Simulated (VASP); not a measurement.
# Li2MgGeO4 (Pmn2_1) in VASP: single point with r2SCAN

Aim: the single point of Li2MgGeO4 with r2SCAN.

Program: VASP 6.6.1. These are calculated values, not measurements. Logs are shortened: lines on timing, memory, paths and dates and some standing lists are left out, and cuts for length are marked.

### Step 1. The cell of the first run

It takes space group Pmn2_1 (No. 31, orthorhombic). The conventional cell has a = 6.305 Å, b = 5.464 Å, c = 4.983 Å, α = 90.00°, β = 90.00°, γ = 90.00°. Li (site symmetry 1) has 4 O at 1.94 to 1.98 Å within 2.6 Å. Mg (site symmetry m) has 4 O at 1.97 to 1.98 Å within 2.6 Å. Within 2.3 Å of Ge (site symmetry m) lie 4 O at 1.76 to 1.77 Å. O (site symmetry m) has 1 Ge at 1.77 Å and 1 Mg at 1.98 Å and 2 Li at 1.98 Å within 2.3 Å. Within 2.3 Å of O (site symmetry 1) lie 1 Ge at 1.76 Å and 2 Li at 1.95 to 1.97 Å and 1 Mg at 1.97 Å. Within 2.3 Å of O (site symmetry m) lie 1 Ge at 1.76 Å and 2 Li at 1.94 Å and 1 Mg at 1.97 Å.

### Step 2. Single point, r2SCAN

File POSCAR:

```
Li2MgGeO4
1.0
    6.3050040109      0.0000000000      0.0000000000
    0.0000000000      5.4638768820      0.0000000000
    0.0000000000      0.0000000000      4.9825108360
Li Mg Ge O
4 2 2 8
Direct
    0.7491283606      0.8327757515      0.4999950053
    0.7508716394      0.1672242485     -0.0000049947
    0.2491283606      0.1672242485     -0.0000049947
    0.2508716394      0.8327757515      0.4999950053
    0.0000000000      0.3319508575      0.4995460161
    0.5000000000      0.6680491425     -0.0004539839
    0.0000000000      0.6736313726      0.0071748391
    0.5000000000      0.3263686274      0.5071748391
    0.0000000000      0.3665985078      0.8951292550
    0.5000000000      0.6334014922      0.3951292550
    0.7693589378      0.8238294254      0.8949703476
    0.7306410622      0.1761705746      0.3949703476
    0.2693589378      0.1761705746      0.3949703476
    0.2306410622      0.8238294254      0.8949703476
    0.0000000000      0.6694445561      0.3607191940
    0.5000000000      0.3305554439      0.8607191940
```

File INCAR.step1:

```
SYSTEM = Li2MgGeO4
PREC = Accurate
ENCUT = 520
ISMEAR = 0
SIGMA = 0.02
LREAL = Auto
LASPH = .True.
NELM = 100
NBANDS = 60
GGA = PE
ALGO = Normal
EDIFF = 1E-4
LWAVE = .True.
LCHARG = .False.
```

File INCAR.step2:

```
SYSTEM = Li2MgGeO4
PREC = Accurate
ENCUT = 520
EDIFF = 1E-6
ISMEAR = 0
SIGMA = 0.02
LREAL = Auto
LASPH = .True.
NELM = 100
ALGO = Normal
ISIF = 2
LWAVE = .False.
LCHARG = .False.
METAGGA = R2SCAN
LMIXTAU = .True.
NBANDS = 60
ISTART = 1
```

File KPOINTS:

```
regular mesh
0
Gamma
  4 4 4
  0 0 0
```

Potentials or basis: VASP PAW PBE potentials, release 64 (Li_sv, Mg, Ge_d, O).

Run with:

```sh
> cat potpaw_PBE.64/Li_sv/POTCAR potpaw_PBE.64/Mg/POTCAR potpaw_PBE.64/Ge_d/POTCAR potpaw_PBE.64/O/POTCAR > POTCAR
> cp INCAR.step1 INCAR
> mpirun -np 1 vasp_std > vasp.out
> cp INCAR.step2 INCAR
> mpirun -np 1 vasp_std > vasp.out
```

OUTCAR:

```text
SYSTEM = Li2MgGeO4
   PREC = Accurate
   ENCUT = 520
   EDIFF = 1E-6
   ISMEAR = 0
   LREAL = Auto
   LASPH = .True.
   NELM = 100
   ISIF = 2
   METAGGA = R2SCAN
   ISTART = 1

 ion  position               nearest neighbor table
   1  0.749  0.833  0.500-  15 1.94  12 1.95  11 1.97  10 1.98   6 3.08   6 3.08
   2  0.751  0.167  1.000-  16 1.94  11 1.95  12 1.97   9 1.98   5 3.08   5 3.08
   3  0.249  0.167  1.000-  16 1.94  14 1.95  13 1.97   9 1.98   5 3.08   5 3.08
   4  0.251  0.833  0.500-  15 1.94  13 1.95  14 1.97  10 1.98   6 3.08   6 3.08
   5  0.000  0.332  0.500-  15 1.97  13 1.97  12 1.97   9 1.98   2 3.08   3 3.08   2 3.08   3 3.08
                             7 3.08   7 3.14   8 3.15   8 3.15
   6  0.500  0.668  1.000-  16 1.97  14 1.97  11 1.97  10 1.98   1 3.08   4 3.08   1 3.08   4 3.08
                             8 3.08   8 3.14   7 3.15   7 3.15
   7  0.000  0.674  0.007-  11 1.76  14 1.76  15 1.76   9 1.77   5 3.08   5 3.14   6 3.15   6 3.15

   8  0.500  0.326  0.507-  12 1.76  13 1.76  16 1.76  10 1.77   6 3.08   6 3.14   5 3.15   5 3.15

   9  0.000  0.367  0.895-   7 1.77   5 1.98   2 1.98   3 1.98
  10  0.500  0.633  0.395-   8 1.77   6 1.98   1 1.98   4 1.98
  11  0.769  0.824  0.895-   7 1.76   2 1.95   6 1.97   1 1.97
  12  0.731  0.176  0.395-   8 1.76   1 1.95   5 1.97   2 1.97
  13  0.269  0.176  0.395-   8 1.76   4 1.95   5 1.97   3 1.97
  14  0.231  0.824  0.895-   7 1.76   3 1.95   6 1.97   4 1.97
  15  0.000  0.669  0.361-   7 1.76   4 1.94   1 1.94   5 1.97
  16  0.500  0.331  0.861-   8 1.76   3 1.94   2 1.94   6 1.97

  LATTYP: Found a simple orthorhombic cell.
 ALAT       =     4.9825108360
 B/A-ratio  =     1.0966111388
 C/A-ratio  =     1.2654270544

  Lattice vectors:

 A1 = (   0.0000000000,   0.0000000000,  -4.9825108360)
 A2 = (   0.0000000000,   5.4638768820,   0.0000000000)
 A3 = (   6.3050040109,   0.0000000000,   0.0000000000)

Analysis of symmetry for initial positions (statically):
=====================================================================
 Subroutine PRICEL returns:
 Original cell was already a primitive cell.

 Routine SETGRP: Setting up the symmetry group for a
 simple orthorhombic supercell.

 Subroutine GETGRP returns: Found  4 space group operations
 (whereof  2 operations were pure point group operations)
 out of a pool of  8 trial point group operations.

The static configuration has the point symmetry C_1h.
 The point group associated with its full space group is C_2v.

Analysis of symmetry for dynamics (positions and initial velocities):
=====================================================================
 Subroutine PRICEL returns:
 Original cell was already a primitive cell.

 Routine SETGRP: Setting up the symmetry group for a
 simple orthorhombic supercell.

 Subroutine GETGRP returns: Found  4 space group operations
 (whereof  2 operations were pure point group operations)
 out of a pool of  8 trial point group operations.

The dynamic configuration has the point symmetry C_1h.
 The point group associated with its full space group is C_2v.

 Subroutine INISYM returns: Found  4 space group operations
 (whereof  2 operations are pure point group operations),
 and found     1 'primitive' translations

----------------------------------------------------------------------------------------

                                     Primitive cell

  volume of cell :     171.6463

  direct lattice vectors                    reciprocal lattice vectors
     6.305004011  0.000000000  0.000000000     0.158604181  0.000000000  0.000000000
     0.000000000  5.463876882  0.000000000     0.000000000  0.183020229  0.000000000
     0.000000000  0.000000000  4.982510836     0.000000000  0.000000000  0.200702022

  length of vectors
     6.305004011  5.463876882  4.982510836     0.158604181  0.183020229  0.200702022

  position of ions in fractional coordinates (direct lattice)
     0.749128361  0.832775752  0.499995005
     0.750871639  0.167224248  0.999995005
     0.249128361  0.167224248  0.999995005
     0.250871639  0.832775752  0.499995005
     0.000000000  0.331950857  0.499546016
     0.500000000  0.668049143  0.999546016
[... 8 lines left out ...]
     0.000000000  0.669444556  0.360719194
     0.500000000  0.330555444  0.860719194

  ion indices of the primitive-cell ions
   primitive index   ion index
                 1           1
                 2           2
                 3           3
                 4           4
                 5           5
                 6           6
[... 8 lines left out ...]
                15          15
                16          16

----------------------------------------------------------------------------------------

 KPOINTS: regular mesh

Automatic generation of k-mesh.
 Grid dimensions read from file:
 generate k-points for:    4    4    4

 Generating k-lattice:

  Cartesian coordinates                     Fractional coordinates (reciprocal lattice)
     0.039651045  0.000000000  0.000000000     0.250000000  0.000000000  0.000000000
     0.000000000  0.045755057  0.000000000     0.000000000  0.250000000  0.000000000
     0.000000000  0.000000000  0.050175506     0.000000000  0.000000000  0.250000000

  Length of vectors
     0.039651045  0.045755057  0.050175506

  Shift w.r.t. Gamma in fractional coordinates (k-lattice)
     0.000000000  0.000000000  0.000000000

 Subroutine IBZKPT returns following result:
 ===========================================

 Found     27 irreducible k-points:

 Following reciprocal coordinates:
            Coordinates               Weight
  0.000000  0.000000  0.000000      1.000000
  0.250000  0.000000  0.000000      2.000000
  0.500000  0.000000  0.000000      1.000000
  0.000000  0.250000  0.000000      2.000000
  0.250000  0.250000  0.000000      4.000000
  0.500000  0.250000  0.000000      2.000000
[... 16 lines left out ...]
  0.250000  0.250000  0.500000      4.000000
  0.500000  0.250000  0.500000      2.000000
 [... further k-points ...]
   k-points           NKPTS =     27   k-points in BZ     NKDIM =     27   number of bands    NBANDS=     60
   number of dos      NEDOS =    301   number of ions     NIONS =     16
   total plane-waves  NPLWV =  80640
   dimension x,y,z NGX =    48 NGY =   42 NGZ =   40
   dimension x,y,z NGXF=    96 NGYF=   84 NGZF=   80
   ions per type =               4   2   2   8
   NGX,Y,Z   is equivalent  to a cutoff of  12.66, 12.78, 13.35 a.u.
   NGXF,Y,Z  is equivalent  to a cutoff of  25.31, 25.56, 26.69 a.u.
 SYSTEM =  Li2MgGeO4
   PREC   = accura    normal or accurate (medium, high low for compatibility)
   ISTART =      1    job   : 0-new  1-cont  2-samecut
   ICHARG =      0    charge: 1-file 2-atom 10-const
   ISPIN  =      1    spin polarized calculation?
   LNONCOLLINEAR =      F non collinear calculations
   LSORBIT =      F    spin-orbit coupling
   LASPH  =      T    aspherical Exc in radial PAW
   ENCUT  =  520.0 eV  38.22 Ry    6.18 a.u.  11.72 10.16  9.26*2*pi/ulx,y,z
   NELM   =    100;   NELMIN=  2; NELMDL=  0     # of ELM steps
   EDIFF  = 0.1E-05   stopping-criterion for ELM
   LREAL  =      T    real-space projection
   EDIFFG = 0.1E-04   stopping-criterion for IOM
   NSW    =      0    number of steps for IOM
   IBRION =     -1    ionic relax: 0-MD 1-quasi-New 2-CG
   NFREE  =      0    steps in history (QN), initial steepest desc. (CG)
   ISIF   =      2    stress and relaxation
   ISYM   =      2    0-nonsym 1-usesym 2-fastsym
   POTIM  = 0.5000    time-step for ionic-motion
   TEBEG  =    0.0;   TEEND  =   0.0 temperature during run
   PSTRESS=    0.0 pullay stress
   NELECT =      92.0000    total number of electrons
   NUPDOWN=      -1.0000    fix difference up-down
   EMIN   =  10.00;   EMAX   =-10.00  energy-range for DOS
   EFERMI =   0.00;   METHOD = LEGACY
   ISMEAR =     0;   SIGMA  =   0.02  broadening in eV -4-tet -1-fermi 0-gaus
   EFERMI_NEDOS =   21; number of points for ismear=-14 and -15
   IALGO  =     38    algorithm
   IMIX   =      4    mixing-type and parameters
     AMIX     =   0.40;   BMIX     =  1.00
     AMIX_MAG =   1.60;   BMIX_MAG =  1.00
  volume/ion in A,a.u.               =      10.73        72.40
  Fermi-wavevector in a.u.,A,eV,Ry     =   1.329819  2.512994 24.060803  1.768419
  Thomas-Fermi vector in A             =   2.458953
   LORBIT       =      0    0 simple, 1 ext, 2 COOP (PROOUT), +10 PAW based schemes
   METAGGA = R2SCAN    functional components
   LHFCALC =     F    Hartree Fock is set to
   AEXX    =    0.0000 exact exchange contribution
   IVDW    =     0    specifies the selected vdW correction
   LEPSILON=     F    determine dielectric tensor
   LRPA    =     F    only Hartree local field effects (RPA)
 non-spin polarized calculation
 Gauss-broadening in eV      SIGMA  =   0.02
  energy-cutoff  :      520.00
  volume of cell :      171.65
 maximum number of plane-waves:      4648
 NGX is ok and might be reduce to    48
   NGX = 23   NGY = 21   NGZ = 19

 number of electron      91.9999986 magnetization

 Free energy of the ion-electron system (eV)
  ---------------------------------------------------
  ext. energy  EPLUGINS =         0.00000000
  ---------------------------------------------------
  free energy    TOTEN  =      -131.55927008 eV

  energy without entropy =     -131.55927008  energy(sigma->0) =     -131.55927008

 E-fermi :   0.9093     XC(G=0): -10.5656

 val. band max:        0.8142847267   @ k =   0.0000   0.5000   0.0000
 cond. band min:       5.5130959093   @ k =   0.0000   0.0000   0.0000
 fundamental gap:      4.6988111826
 Fermi energy:         0.9092804161

 k-point     1 :       0.0000    0.0000    0.0000
  band No.  band energies     occupation
      1     -42.1467      2.00000
      2     -42.1397      2.00000
      3     -42.1382      2.00000
      4     -42.1316      2.00000
      5     -22.2950      2.00000
      6     -22.2919      2.00000
[... 50 lines left out ...]
     57      11.9772      0.00000
     58      13.3244      0.00000

 k-point     2 :       0.2500    0.0000    0.0000
  band No.  band energies     occupation
      1     -42.1457      2.00000
      2     -42.1408      2.00000
      3     -42.1372      2.00000
      4     -42.1325      2.00000
      5     -22.2945      2.00000
      6     -22.2922      2.00000
[... 50 lines left out ...]
     57      12.3024      0.00000
     58      13.3166      0.00000

 k-point     3 :       0.5000    0.0000    0.0000
  band No.  band energies     occupation
      1     -42.1432      2.00000
      2     -42.1432      2.00000
      3     -42.1349      2.00000
      4     -42.1349      2.00000
      5     -22.2933      2.00000
      6     -22.2933      2.00000
[... 1216 lines left out ...]
      3     -42.1366      2.00000
      4     -42.1366      2.00000
      5     -22.2894      2.00000
      6     -22.2894      2.00000
[... 50 lines left out ...]
     57      12.3448      0.00000
     58      12.3448      0.00000

 k-point    24 :       0.5000    0.2500    0.5000
  band No.  band energies     occupation
      1     -42.1391      2.00000
      2     -42.1390      2.00000
      3     -42.1390      2.00000
      4     -42.1390      2.00000
      5     -22.2893      2.00000
      6     -22.2893      2.00000
[... 50 lines left out ...]
     57      12.1944      0.00000
     58      12.1944      0.00000

 [... further k-points ...]

 [bands above 58 left out]

------------------------ aborting loop because EDIFF is reached ----------------------------------------

  FORCE on cell =-STRESS in cart. coord.  units (eV):
  Direction    XX          YY          ZZ          XY          YZ          ZX
  --------------------------------------------------------------------------------------
  -------------------------------------------------------------------------------------
  Total        0.1675665      0.1979087      0.0980044      0.0000000      0.0000000      0.0000000
  in kB        1.5640956      1.8473149      0.9147903      0.0000000      0.0000000      0.0000000
  external PRESSURE =       1.4420669 kB  Pullay stress =       0.0000000 kB

 VOLUME and BASIS-vectors are now :
 -----------------------------------------------------------------------------
  energy-cutoff  :      520.00
  volume of cell :      171.65
      direct lattice vectors                 reciprocal lattice vectors
     6.305004011  0.000000000  0.000000000     0.158604181  0.000000000  0.000000000
     0.000000000  5.463876882  0.000000000     0.000000000  0.183020229  0.000000000
     0.000000000  0.000000000  4.982510836     0.000000000  0.000000000  0.200702022

 POSITION                                       TOTAL-FORCE (eV/Angst)
 -----------------------------------------------------------------------------------
      4.72326      4.55018      2.49123         0.057606      0.012399     -0.028503
      4.73425      0.91369      4.98249        -0.057606     -0.012399     -0.028503
      1.57076      0.91369      4.98249         0.057606     -0.012399     -0.028503
      1.58175      4.55018      2.49123        -0.057606      0.012399     -0.028503
      0.00000      1.81374      2.48899         0.000000     -0.005280      0.014195
      3.15250      3.65014      4.98025         0.000000      0.005280      0.014195
[... 8 lines left out ...]
      0.00000      3.65776      1.79729         0.000000     -0.018271      0.161186
      3.15250      1.80611      4.28854         0.000000      0.018271      0.161186
 -----------------------------------------------------------------------------------
    total drift:                               -0.000000      0.000000     -0.158149

  FREE ENERGIE OF THE ION-ELECTRON SYSTEM (eV)
  ---------------------------------------------------
  free  energy   TOTEN  =      -131.5592700833 eV

  energy  without entropy=     -131.5592700833  energy(sigma->0) =     -131.55927008
```

It took 24 min on 1 thread of Intel Xeon Platinum 8488C (Sapphire Rapids), shared host; peak memory 0.4 GiB.

What came out:

| Property | Result |
| --- | --- |
| Free energy | -131.5593 eV |
| Largest force | 0.162 eV/Å |
| Band gap on the k mesh | 4.70 eV (least direct gap 4.74 eV) |

Forces in eV/Å, atoms in the order of the input:
```
Li   0.058  0.012 -0.029
Li  -0.058 -0.012 -0.029
Li   0.058 -0.012 -0.029
Li  -0.058  0.012 -0.029
Mg   0.000 -0.005  0.014
Mg   0.000  0.005  0.014
Ge   0.000 -0.006 -0.011
Ge   0.000  0.006 -0.011
O    0.000 -0.129 -0.045
O    0.000  0.129 -0.045
O   -0.133  0.044 -0.031
O    0.133 -0.044 -0.031
O   -0.133 -0.044 -0.031
O    0.133  0.044 -0.031
O    0.000 -0.018  0.161
O    0.000  0.018  0.161
```

Caveat: the cutoff is under 1.25 times the usual one of these potentials, so pressure, stress and relaxed cells hold a basis-set (Pulay) error; the PAW data sets were made with another functional, which shifts forces and pressure a little.
